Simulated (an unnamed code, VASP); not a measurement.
## ZnO: VASP beside the unnamed code

Aim: how closely do two programs agree when they are given the same cell, functional and k mesh? The cell is taken from a series of runs on this material, whose earlier steps may have relaxed, scaled, displaced or heated it; both programs get it as it stands.

Method: plane waves, with VASP 6.6.1 beside it; PBEsol, in the unnamed code.

## (1) Starting point

It takes space group P4_2/mnm (No. 136, tetragonal). The conventional cell has a = 5.517 Å, b = 5.517 Å, c = 3.241 Å, α = 90.00°, β = 90.00°, γ = 90.00°. Nearest to Zn lie 4 O at 1.94 to 2.01 Å. O has 4 Zn at 1.94 to 2.01 Å nearest. Farther neighbours and most contacts between anions are not listed.

## (2) the unnamed code: zone-centre phonons, PBEsol

The unnamed code runs on its PAW soft_1 files.

Second derivatives magnify differences that forces hide, and they need a tight electronic threshold.

input.yaml reads:

```yaml
crystal:
  lattice:
    - [5.5171567181, 0.0, 0.0]
    - [0.0, 5.5171567181, 0.0]
    - [0.0, 0.0, 3.2406092381]
  atoms:
    - { symbol: Zn, position: [0.1819376751, 0.1819376751, 0.5] }
    - { symbol: Zn, position: [0.8180623249, 0.8180623249, 0.5] }
    - { symbol: Zn, position: [0.6819376751, 0.3180623249, 0.0] }
    - { symbol: Zn, position: [0.3180623249, 0.6819376751, 0.0] }
    - { symbol: O, position: [0.818154031, 0.181845969, 0.5] }
    - { symbol: O, position: [0.181845969, 0.818154031, 0.5] }
    - { symbol: O, position: [0.681845969, 0.681845969, 0.0] }
    - { symbol: O, position: [0.318154031, 0.318154031, 0.0] }
kpoints:
  mp_grid: { grid: [4, 4, 8] }
hamiltonian:
  xc: pbesol
  pseudopotentials: { kind: paw, paw: { folder: soft_1 }, xc_functional: pbe }
scf:
  occupations: { method: fixed }
output:
  eigenvalues: true
basis:
  ecutwfc: 600.0
phonons:
  method: dfpt
  dielectric: true
  rigid_motions: translations
```

Command:

```
$ dft run input.yaml --threads 4 --pin off --max-ram 16384MiB --backend cpu --events-out ev --progress --plain --runs-dir out
```

Numbers of over 12 decimals in the logs are rounded to 6 here.

Output:

```text
Engine: dft, aarch64-unknown-linux-gnu
Pseudopotentials: kind: paw
Pseudopotential: Zn, paw, valence charge 12, recommended cutoff 420 eV (normal), soft_1/Zn.paw
Pseudopotential: O, paw, valence charge 6, recommended cutoff 420 eV (normal), soft_1/O.paw
Functional definition: PBEsol
  exchange = pbesol_x
  correlation = pbesol_c
Crystal: 8 atoms, lattice volume = 98.641 Å³
Basis set: ecut = 600 eV, 3293 PW (Γ), exchange–correlation on 96×96×60 points (8 copies of the dense FFT grid, shifted against one another)
Bands: 44, of which v1, the nominal top of the filled ones, is band 36 counted from 1 (35 counted from 0)
Symmetry: 16 space group operations
k-points: 68 of 128 (irreducible under 1 space group operation, time reversal used)
Non-local potential: Zn, projectors of the file, l = 0: 2, l = 1: 2, l = 2: 3, l = 3: 1
Non-local potential: O, projectors of the file, l = 0: 2, l = 1: 2, l = 2: 1
PAW form: soft (Blöchl's): semilocal exchange-correlation on the pseudo side does not see the compensation charge
PAW frozen core: Zn, regenerated for the run's functional, and the local potential with it (the file was generated under x = pbe(κ = 0.804, μ = 0.219515), c = pbe(β = 0.066725))
PAW frozen core: O, regenerated for the run's functional, and the local potential with it (the file was generated under x = pbe(κ = 0.804, μ = 0.219515), c = pbe(β = 0.066725))
PAW one-centre angular grid: Zn, 590 points (default); XC on 64 Gauss nodes
PAW one-centre angular grid: O, 110 points (default); XC on 64 Gauss nodes
Initial density: superposition of atomic densities (chi_scale 0.1, normalization cell, long waves kept (reshape's long-wave potential 0.00 eV rms))
Initial wavefunctions: pseudopotential atomic-orbital guess
Functional: x = pbesol(κ = 0.804, μ = 0.123457), c = pbesol(β = 0.046)
SCF iter   1: F=—  HF=-15370.197198 eV  |F-HF|=—  |Δ(HF+E_count)|=         —  Δρ=1.09e-1  dr2=6.22e0  ethr=3.10e-3  ⟨swp⟩=4.7  Hψ=11972  notcnv=0  defer=390
preconditioner: auto → Resta (q_TF=auto, 2.589 Å⁻¹)  ε∞=6.3  [insulator: Δε(μ)=1.183 eV  Ē_g=13.745 eV  n_scr=38 (ndim 8)  ℏωp=31.7 eV  f_vac=0.004  ε∞_Penn≈6.3]
SCF iter   2: F=—  HF=-15368.554960 eV  |F-HF|=—  |Δ(HF+E_count)|=    1.64e0  Δρ=2.29e-2  dr2=4.93e-1  ethr=3.10e-3  ⟨swp⟩=3.0  Hψ=6195  notcnv=0  defer=374
SCF iter   3: F=—  HF=-15368.311561 eV  |F-HF|=—  |Δ(HF+E_count)|=   2.43e-1  Δρ=1.84e-2  dr2=2.80e-1  ethr=6.84e-4  ⟨swp⟩=2.0  Hψ=5872  notcnv=0  defer=383
SCF iter   4: F=—  HF=-15368.289383 eV  |F-HF|=—  |Δ(HF+E_count)|=   2.22e-2  Δρ=8.39e-3  dr2=3.46e-2  ethr=3.88e-4  ⟨swp⟩=2.0  Hψ=5125  notcnv=0  defer=401
SCF iter   5: F=—  HF=-15368.317367 eV  |F-HF|=—  |Δ(HF+E_count)|=   2.80e-2  Δρ=4.05e-3  dr2=1.56e-2  ethr=4.80e-5  ⟨swp⟩=2.8  Hψ=5940  notcnv=0  defer=405
SCF iter   6: F=—  HF=-15368.313779 eV  |F-HF|=—  |Δ(HF+E_count)|=   3.59e-3  Δρ=1.54e-3  dr2=1.33e-3  ethr=2.17e-5  ⟨swp⟩=2.1  Hψ=5055  notcnv=0  defer=405
SCF iter   7: F=—  HF=-15368.314517 eV  |F-HF|=—  |Δ(HF+E_count)|=   7.38e-4  Δρ=3.96e-4  dr2=8.70e-5  ethr=1.85e-6  ⟨swp⟩=2.0  Hψ=5119  notcnv=0  defer=405
SCF iter   8: F=—  HF=-15368.314576 eV  |F-HF|=—  |Δ(HF+E_count)|=   5.87e-5  Δρ=5.42e-5  dr2=4.10e-6  ethr=1.21e-7  ⟨swp⟩=2.0  Hψ=4982  notcnv=0  defer=351
SCF iter   9: F=—  HF=-15368.314582 eV  |F-HF|=—  |Δ(HF+E_count)|=   5.96e-6  Δρ=1.51e-5  dr2=2.52e-7  ethr=5.70e-9  ⟨swp⟩=2.0  Hψ=4955  notcnv=0  defer=196
SCF iter  10: F=—  HF=-15368.314582 eV  |F-HF|=—  |Δ(HF+E_count)|=   9.47e-8  Δρ=3.05e-6  dr2=1.52e-8  ethr=3.50e-10  ⟨swp⟩=2.0  Hψ=4764  notcnv=0  defer=196
SCF iter  11: F=—  HF=-15368.314582 eV  |F-HF|=—  |Δ(HF+E_count)|=   5.46e-9  Δρ=6.89e-7  dr2=4.59e-10  ethr=2.11e-11  ⟨swp⟩=2.0  Hψ=4891  notcnv=0  defer=196
SCF iter  12: F=-15368.314582 eV  HF=-15368.314582 eV  |F-HF|=3.64e-12  |Δ(HF+E_count)|=  3.80e-10  Δρ=1.46e-7  dr2=1.73e-11  ethr=1.00e-12  ⟨swp⟩=13.0  Hψ=19999  notcnv=0
SCF 1 converged in 12 iterations: F = -15368.314582 eV  dr2 = 1.73e-11
  greatest PAW one-centre occupation: 0.987 electrons in one spin orbital (limit 2), on the Zn atom at site 1 (counted from 0), in its partial waves of l = 2
DFPT response loops at Γ: preconditioner auto → Resta (q_TF=auto, 2.589 Å⁻¹)  ε∞=9.3 (no band partly filled); β = 1.00, the filter's whole step (`scf.mixing.beta` (0.50) is not read by the response loops at its default; to damp them type it under 1.00, their step now; it binds the ground state too); Broyden in place of MSR1
── the response to a field inside a basis, on 8×8×12 k-points: an SCF that follows is theirs, and a resumed run solves both again ──
Bands: 37, of which v1, the nominal top of the filled ones, is band 36 counted from 1 (35 counted from 0)
k-points: 60
Initial density: handed on by an earlier stage of this run
Initial wavefunctions: pseudopotential atomic-orbital guess (no wavefunctions were taken with the density)
[...]
SCF iter   5: F=-15368.222867 eV  HF=-15368.222867 eV  |F-HF|=1.46e-8  |Δ(HF+E_count)|=   3.24e-7  Δρ=7.88e-6  dr2=6.81e-8  ethr=3.75e-10
SCF 1 converged in 5 iterations: F = -15368.222867 eV  dr2 = 6.81e-8
  greatest PAW one-centre occupation: 0.987 electrons in one spin orbital (limit 2), on the Zn atom at site 3 (counted from 0), in its partial waves of l = 2
DFPT response loops at Γ: preconditioner auto → Resta (q_TF=auto, 2.589 Å⁻¹)  ε∞=8.6 (no band partly filled); β = 1.00, the filter's whole step (`scf.mixing.beta` (0.50) is not read by the response loops at its default; to damp them type it under 1.00, their step now; it binds the ground state too); Broyden in place of MSR1
WARN: field response: ε∞ stands inside a basis, on 8×8×12 points; the force constants stand on the 4×4×8 k-mesh, whose period is 9.09 times the interband length at k = (0.0000, 0.0000, 0.0000), direct gap 0.701 eV, under 14: take them and everything formed from them as unconverged, and compare with a denser kpoints.mp_grid
SCF converged after 12 iterations
Free energy (F): -15368.314582 eV
Harris-Foulkes:  -15368.314582 eV  (|F-HF|=3.64e-12)
Internal energy: -15368.314582 eV  (E = F + TS)
E sigma→0 (E₀):  -15368.314582 eV
Fermi energy:    6.676222 eV
--- Per-component energies (eV) ---
  E_band       = 84.372734
  E_kinetic    = 1257.552126
  E_local      = -9185.427901  (includes V_loc(G=0)·N_el)
  E_nonlocal   = 3519.861922
  E_hartree    = 3463.304153
  E_xc         = -589.935213
  E_vxc        = -563.362708  (∫ρ·V_xc dr)
  E_paw        = -8079.643548  (= ΣΔE_a)
  E_vpaw       = -1870.859673  (= ΣTr[D̂ρ^β])
  E_aug_tail   = 0.000833  (compensation charges beyond the density's cutoff)
  E_ewald      = -5757.357528
  E_core_change = 3.330575  (= ΣΔE_core)
  E_smearing   = -0.000000  (= −TS)
  E_closure    = 0.000000  (closes the sum)
  Σ components = -15368.314582   (vs F -15368.314582, Δ=0.00e0)
--- Band table (eV; the first three rows and the last of 68) ---
  k-point 0: bands = [... 32 lower, 6.1801, 6.4722, 6.4722, 6.6762, 7.3769, 11.8850, 11.8850, 13.4881, ... 4 higher]
  k-point 1: bands = [... 32 lower, 5.9754, 6.1076, 6.3690, 6.3690, 8.2341, 12.3239, 12.3239, 13.9075, ... 4 higher]
  k-point 2: bands = [... 32 lower, 5.2386, 5.8731, 6.0682, 6.0682, 9.5039, 13.3161, 13.3161, 14.0027, ... 4 higher]
  k-point 67: bands = [... 32 lower, 5.2612, 5.2612, 5.3088, 5.3088, 12.0589, 12.0589, 12.5421, 12.5421, ... 4 higher]
--- Phonons (Γ-DFPT): 4 representative perturbations + reference, on 68 of 128 k-points (Σ response iterations 16) ---
  k mesh reduced under 1 symmetry operation, with k and −k counted as one. Each operation leaves every solved perturbation unchanged. A smaller set is not considered because the run solves the response to a homogeneous field
  ASR residual: 1.086e-4 → 0.000e0 eV/Å²; symmetrization residual: 8.812e-7 eV/Å²
  ASR residual per site (eV/Å²): 2.08e-5 2.08e-5 2.08e-5 2.08e-5 1.09e-4 1.09e-4 1.09e-4 1.09e-4
  Γ frequencies (cm⁻¹): 0.00 0.00 0.00 47.81 79.75 79.75 126.46 157.25 159.02 208.64 208.64 283.02 285.92 358.05 358.05 427.20 438.38 466.05 466.05 483.54 483.54 487.53 510.96 573.01
  ε∞ (high-frequency dielectric tensor):
        4.872269     0.000000     0.000000
        0.000000     4.872269     0.000000
        0.000000     0.000000     5.298187
  ε⁰ (static dielectric tensor: ions relaxed, cell fixed):
       10.045127    -0.000000     0.000000
       -0.000000    10.045127    -0.000000
        0.000000    -0.000000     9.095675
  ε⁰ − ε∞ (ionic part):
        5.172858    -0.000000     0.000000
       -0.000000     5.172858    -0.000000
        0.000000    -0.000000     3.797488
  softest optical mode at Γ: 47.81 cm⁻¹; the repairs (sum rule, projections) moved no ω² at Γ by more than (1.50 cm⁻¹)²
  Born effective charges Z* (e; rows j = field, columns β = displacement):
    site 0:
         2.04999    0.23713    0.00000
         0.23713    2.04999    0.00000
         0.00000    0.00000    2.16822
    site 1:
         2.04999    0.23713    0.00000
         0.23713    2.04999    0.00000
         0.00000    0.00000    2.16822
    site 2:
         2.04999   -0.23713    0.00000
        -0.23713    2.04999    0.00000
         0.00000    0.00000    2.16822
    site 3:
         2.04999   -0.23713    0.00000
        -0.23713    2.04999    0.00000
         0.00000    0.00000    2.16822
    site 4:
        -2.04999    0.28932   -0.00000
         0.28932   -2.04999   -0.00000
        -0.00000   -0.00000   -2.16822
    site 5:
[...]
site 6:
[...]
site 7:
[...]
Z* charge neutrality: 9.250e-3 e pre-enforcement
  solved inside a basis spanned on kpoints, on 8×8×12 k-points transformed towards the longest dipole: ε∞ is read to err by 1.8e-2, Z* by 1.4e-2 e (field_mesh: kpoints solves on kpoints); Z* is corrected for what the basis lacks
  optical modes at Γ without the LO–TO term, one row a degenerate level:
      ω (cm⁻¹)  modes    IR ((D/Å)²/amu)
[...]
optical modes at Γ + LO–TO along q̂ = [1.0000, 0.0000, 0.0000]:
      ω (cm⁻¹)  modes    IR ((D/Å)²/amu)
[...]
optical modes at Γ + LO–TO along q̂ = [0.0000, 1.0000, 0.0000]:
      ω (cm⁻¹)  modes    IR ((D/Å)²/amu)
[...]
optical modes at Γ + LO–TO along q̂ = [0.0000, 0.0000, 1.0000]:
      ω (cm⁻¹)  modes    IR ((D/Å)²/amu)
[...]
358.05      2            52.4467
        427.20      1             0.0000
        466.05      2             0.0000
        483.54      2             7.3745
        487.53      1             0.0000
        510.96      1             0.0000
        573.01      1             0.0000
        574.39      1            33.7522
```

Run time: 2.4 min. Hardware: 4 threads of Arm Neoverse V2, shared host; peak memory 2.4 GiB.

(Continued in part 2 of 3.)

[Lines on the potential files, build, host, timing and source positions are cut from VASP's logs without a mark.]

[Logs are printed without paths, hosts, clocks, repeated set-up lines and the standing remarks that a program may print on its own settings, such as how far it seeks lower states.]

[Hosts, paths, dates, database ids (printed as entryN), source tags and the programs' standing remarks are cut or masked in the printed files.]

[VASP runs that did not converge can be left out without a line of their own.]
